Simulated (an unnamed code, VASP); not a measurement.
# ZnH2O2: VASP beside the unnamed code, part 2 of 2

One calculation is typed for both programs; each brings its own data sets. How far apart do they land? Of the first pair: The structure shown is the start of the unnamed-code relaxation below; VASP solves that cell, so the two are compared at the walk's first step.

VASP 6.6.1 and the unnamed code.

So far: Starting point; the unnamed code: relaxation, PBE; VASP: single point, PBE, start cell, pair 1.

## 3. VASP: single point, PBE, start cell, pair 1 (continued)

Level of this step: PBE; plane waves and PAW (Zn, O, H) (VASP).

Numbers of over 12 decimals in the logs are rounded to 6 here.

From OUTCAR (step 3):

```text
ion  position               nearest neighbor table
   1  0.333  0.667  0.319-   3 2.18   2 2.18   3 2.18   2 2.18   2 2.18   3 2.18
   2  0.000  0.000  0.352-   4 0.91   1 2.18   1 2.18   1 2.18
   3  0.667  0.333  0.285-   5 0.91   1 2.18   1 2.18   1 2.18
   4  0.000  0.000  0.381-   2 0.91
   5  0.667  0.333  0.257-   3 0.91

  LATTYP: Found a hexagonal cell.
 ALAT       =     3.3095870000
 C/A-ratio  =     9.5634267962

 Subroutine GETGRP returns: Found 12 space group operations
 (whereof  6 operations were pure point group operations)

The static configuration has the point symmetry C_3v.
 The point group associated with its full space group is D_3d.

 Found     12 irreducible k-points:

   k-points           NKPTS =     12   k-points in BZ     NKDIM =     12   number of bands    NBANDS=     19

   dimension x,y,z NGX =    28 NGY =   28 NGZ =  240
   dimension x,y,z NGXF=    56 NGYF=   56 NGZF=  480

   ENCUT  =  520.0 eV  38.22 Ry    6.18 a.u.   6.15  6.15 58.85*2*pi/ulx,y,z

   NELECT =      26.0000    total number of electrons

 k-points in reciprocal lattice and weights: Automatic mesh
   0.00000000  0.00000000  0.00000000       0.012
   0.11111111 -0.00000000  0.00000000       0.074
   0.22222222  0.00000000  0.00000000       0.074
   0.33333333 -0.00000000  0.00000000       0.074
   0.44444444  0.00000000  0.00000000       0.074
   0.11111111  0.11111111  0.00000000       0.074
   0.22222222  0.11111111  0.00000000       0.148
   0.33333333  0.11111111  0.00000000       0.148
   0.44444444  0.11111111  0.00000000       0.074
   0.22222222  0.22222222  0.00000000       0.074
   0.33333333  0.22222222  0.00000000       0.148
   0.33333333  0.33333333  0.00000000       0.025

 dipolmoment           0.000000      0.000000      0.000000 electrons x Angstroem

 average (electrostatic) potential at core
       1 -40.0644       2 -77.7587       3 -77.7588       4 -43.1797       5 -43.1796

 E-fermi :  -2.4477

 k-point     1 :       0.0000    0.0000    0.0000
  band No.  band energies     occupation
    ...
      9      -7.2574      2.00000
     10      -4.5726      2.00000
     11      -4.5726      2.00000
     12      -3.7802      2.00000
     13      -3.7802      2.00000
     14      -1.1197      0.00000
     15      -0.2922      0.00000
     16       0.5404      0.00000
     17       0.7767      0.00000
     18       0.8519      0.00000
    ...

 k-point     2 :       0.1111   -0.0000    0.0000
  band No.  band energies     occupation
    ...
      9      -7.2799      2.00000
     10      -4.9765      2.00000
     11      -4.6658      2.00000
     12      -4.0492      2.00000
     13      -3.7903      2.00000
     14      -0.7051      0.00000
     15      -0.0503      0.00000
     16       0.7725      0.00000
     17       1.0058      0.00000
     18       1.1031      0.00000
    ...

 k-point     3 :       0.2222    0.0000    0.0000
  band No.  band energies     occupation
    ...
      9      -7.3017      2.00000
     10      -5.7110      2.00000
     11      -4.9306      2.00000
     12      -4.6684      2.00000
     13      -3.7966      2.00000
     14       0.2193      0.00000
     15       0.6038      0.00000
     16       1.4601      0.00000
     17       1.6836      0.00000
     18       1.8222      0.00000
    ...

  Total       -1.6319067     -1.6319063      5.7358621     -0.0000003      0.0000000      0.0000000
  in kB       -8.7084408     -8.7084383     30.6086217     -0.0000015      0.0000000      0.0000000
  external PRESSURE =       4.3972476 kB  Pullay stress =       0.0000000 kB

  energy-cutoff  :      520.00
  volume of cell :      300.24
      direct lattice vectors                 reciprocal lattice vectors
     3.309587000  0.000000000  0.000000000     0.302152504  0.174447802  0.000000000
    -1.654793000  2.866186000  0.000000000     0.000000000  0.348895710  0.000000000
     0.000000000  0.000000000 31.650993000     0.000000000  0.000000000  0.031594585

 POSITION                                       TOTAL-FORCE (eV/Angst)
 -----------------------------------------------------------------------------------
      0.00000      1.91079     10.08488        -0.000000     -0.000000      0.000000
      0.00000      0.00000     11.13666         0.000000     -0.000000     -4.044074
      1.65479      0.95539      9.03310        -0.000000      0.000000      4.044074
      0.00000      0.00000     12.04763        -0.000000     -0.000000      3.647482
      1.65479      0.95539      8.12213         0.000000     -0.000000     -3.647482
 -----------------------------------------------------------------------------------
    total drift:                                0.000900      0.000436      0.000055

  FREE ENERGIE OF THE ION-ELECTRON SYSTEM (eV)
  ---------------------------------------------------
  free  energy   TOTEN  =       -23.0948329666 eV

  energy  without entropy=      -23.0948329665  energy(sigma->0) =      -23.09483297

 vacuum level on the upper side and lower side of the slab         0.569         0.569

 total charge
# of ion       s       p       d       tot
------------------------------------------
    1        0.355   0.326   9.885  10.566
    2        1.559   3.577   0.000   5.136
    3        1.559   3.577   0.000   5.136
    4        0.702   0.177   0.000   0.879
    5        0.702   0.177   0.000   0.879
--------------------------------------------------
tot          4.876   7.834   9.885  22.595

[... 3 further parts left out ...]
```

## 4. Differences

Known differences besides the potentials themselves: the unnamed code cuts the interaction across the vacuum, VASP repeats the sheet with a dipole correction (LDIPOL); the cutoff is 420 eV in the unnamed code and 520 eV in VASP. Total energies have different zeros and are not compared.

Forces (eV/Å; atoms numbered as in POSCAR):

```tsv
atom	unnamed code x, y, z	VASP x, y, z
Zn1	0.000, 0.000, 0.000	0.000, 0.000, 0.000
O2	0.000, 0.000, -3.797	0.000, 0.000, -4.044
O3	0.000, 0.000, 3.797	0.000, 0.000, 4.044
H4	0.000, 0.000, 3.360	0.000, 0.000, 3.647
H5	0.000, 0.000, -3.360	0.000, 0.000, -3.647
```

The forces differ by 138 meV/Å r.m.s., which is 7.0 % of the r.m.s. force of 1.989 eV/Å (both taken over all components). Where the cell holds vacuum, a pressure given here is an average over it and none of the material.

## 5. The unnamed code: relaxation, PBE

This run makes the geometry at which the two programs are then compared.

The structure compared here is the end of the unnamed-code relaxation.

This is the run of step 2 again, met here at its other cell.

## 6. VASP: single point, PBE, relaxed cell, pair 2

The same cell, functional, mesh and smearing now go to VASP, with its own data sets.

Contents of INCAR:

```
SYSTEM = ZnH2O2
PREC = Accurate
ENCUT = 520
EDIFF = 1E-06
NELM = 120
ISMEAR = -1
SIGMA = 0.05
LREAL = .FALSE.
ALGO = Normal
GGA = PE
NBANDS = 19
LORBIT = 11
LWAVE = .FALSE.
LCHARG = .FALSE.
ISIF = 2
LDIPOL = .TRUE.
IDIPOL = 3
DIPOL = 0.5 0.5 0.319
LVHAR = .TRUE.
LASPH = .TRUE.
GGA_COMPAT = .FALSE.
EFERMI = MIDGAP
NELMDL = -8
KPAR = 2
```

Contents of POSCAR:

```
ZnH2O2
1.0
    3.2378661932     -0.0000000028      0.0000000000
   -1.6189330942      2.8040743788      0.0000000000
    0.0000000000      0.0000000000     31.6509928118
Zn O H
1 2 2
Direct
    0.3333333333      0.6666666667      0.3186276062
    0.0000000000      0.0000000000      0.3510978946
    0.6666666667      0.3333333333      0.2861573179
    0.0000000000      0.0000000000      0.3816535890
    0.6666666667      0.3333333333      0.2556016235
```

Contents of KPOINTS:

```
Automatic mesh
0
Gamma
9 9 1
0 0 0
```

PAW data sets: Zn, O and H (PBE family, release 64).

The run is started by

```
> mpirun -np 2 vasp_std
```

The program printed:

```text
[... set-up lines as in an earlier step ...]
 entering main loop
       N       E                     dE             d eps       ncg     rms          rms(c)
DAV:   1     0.213133167481E+03    0.21313E+03   -0.98974E+03   456   0.103E+03
DAV:   2     0.885431849432E+01   -0.20428E+03   -0.19422E+03   625   0.244E+02
DAV:   3    -0.261161283997E+02   -0.34970E+02   -0.34751E+02   550   0.117E+02
DAV:   4    -0.270687778864E+02   -0.95265E+00   -0.95066E+00   607   0.228E+01
[...]
DAV:  24    -0.233341582102E+02   -0.81713E-05   -0.55465E-07   439   0.464E-03    0.343E-04
DAV:  25    -0.233341651730E+02   -0.69628E-05   -0.25452E-07   408   0.255E-03    0.257E-04
DAV:  26    -0.233341661299E+02   -0.95692E-06   -0.15688E-08   462   0.965E-04
   1 F= -.23334166E+02 E0= -.23334166E+02  d E =-.442906E-10
```

OUTCAR, selected parts (step 6):

```text
  Total        0.0279521      0.0279521      0.2677553     -0.0000000      0.0000000     -0.0000000
  in kB        0.1558436      0.1558436      1.4928389     -0.0000000      0.0000000     -0.0000000
  external PRESSURE =       0.6015087 kB  Pullay stress =       0.0000000 kB

 POSITION                                       TOTAL-FORCE (eV/Angst)
 -----------------------------------------------------------------------------------
      0.00000      1.86938     10.08488         0.000000      0.000000      0.000000
      0.00000      0.00000     11.11260        -0.000000      0.000000     -0.078023
      1.61893      0.93469      9.05716         0.000000      0.000000      0.078023
      0.00000      0.00000     12.07972         0.000000      0.000000      0.126736
      1.61893      0.93469      8.09005         0.000000     -0.000000     -0.126736
 -----------------------------------------------------------------------------------
    total drift:                               -0.000000      0.000000      0.000090

  FREE ENERGIE OF THE ION-ELECTRON SYSTEM (eV)
  ---------------------------------------------------
  free  energy   TOTEN  =       -23.3341661299 eV

  energy  without entropy=      -23.3341661299  energy(sigma->0) =      -23.33416613

[... 1 part as in an earlier step ...]

[... 2 further parts left out ...]
[key lines of the parts left out:]
E-fermi :  -2.2216
```

## 7. Side by side

Compared:

```tsv
quantity	unnamed code	VASP	difference
gap on the k mesh (eV)	2.367	2.329	+0.038
```

Forces (eV/Å; atoms numbered as in POSCAR):

```tsv
atom	unnamed code x, y, z	VASP x, y, z
Zn1	0.000, 0.000, 0.000	0.000, 0.000, 0.000
O2	0.000, 0.000, 0.000	0.000, 0.000, -0.078
O3	0.000, 0.000, 0.000	0.000, 0.000, 0.078
H4	0.000, 0.000, 0.001	0.000, 0.000, 0.127
H5	0.000, 0.000, -0.001	0.000, 0.000, -0.127
```

The forces differ by 54 meV/Å r.m.s., where the r.m.s. force is 0.000 eV/Å in the unnamed code and 0.054 eV/Å in VASP: the atoms lie near their places of rest in the unnamed code, so a percentage would say little (all taken over all components). A gap on the mesh is an upper bound, since the band edges may lie between its points. Where the cell holds vacuum, a pressure given here is an average over it and none of the material.

## 8. Results

```yaml
r_m_s_force_difference_single_point_pbe_start_cell_pair_1: 7.0 % of the r.m.s. force
r_m_s_force_difference_single_point_pbe_relaxed_cell_pair_2: 54 meV/Å
```

**Reading.** The r.m.s. force difference is 54 meV/Å (single point, PBE, relaxed cell, pair 2), beyond the 12 meV/Å picked in this series as the mark of a large difference. What causes the difference of the single point, PBE, start cell, pair 1 pair stays open here. What causes the difference of the single point, PBE, relaxed cell, pair 2 pair stays open here. Such differences can come from data sets, numerical settings and the points named under the comparisons, not from the functional's error against experiment.

[Lines on the potential files, build, host, timing and source positions are cut from VASP's logs without a mark.]

[Logs are printed without paths, hosts, clocks, repeated set-up lines and the standing remarks that a program may print on its own settings, such as how far it seeks lower states.]

[Hosts, paths, dates, database ids (printed as entryN), source tags and the programs' standing remarks are cut or masked in the printed files.]

[VASP runs that did not converge can be left out without a line of their own.]
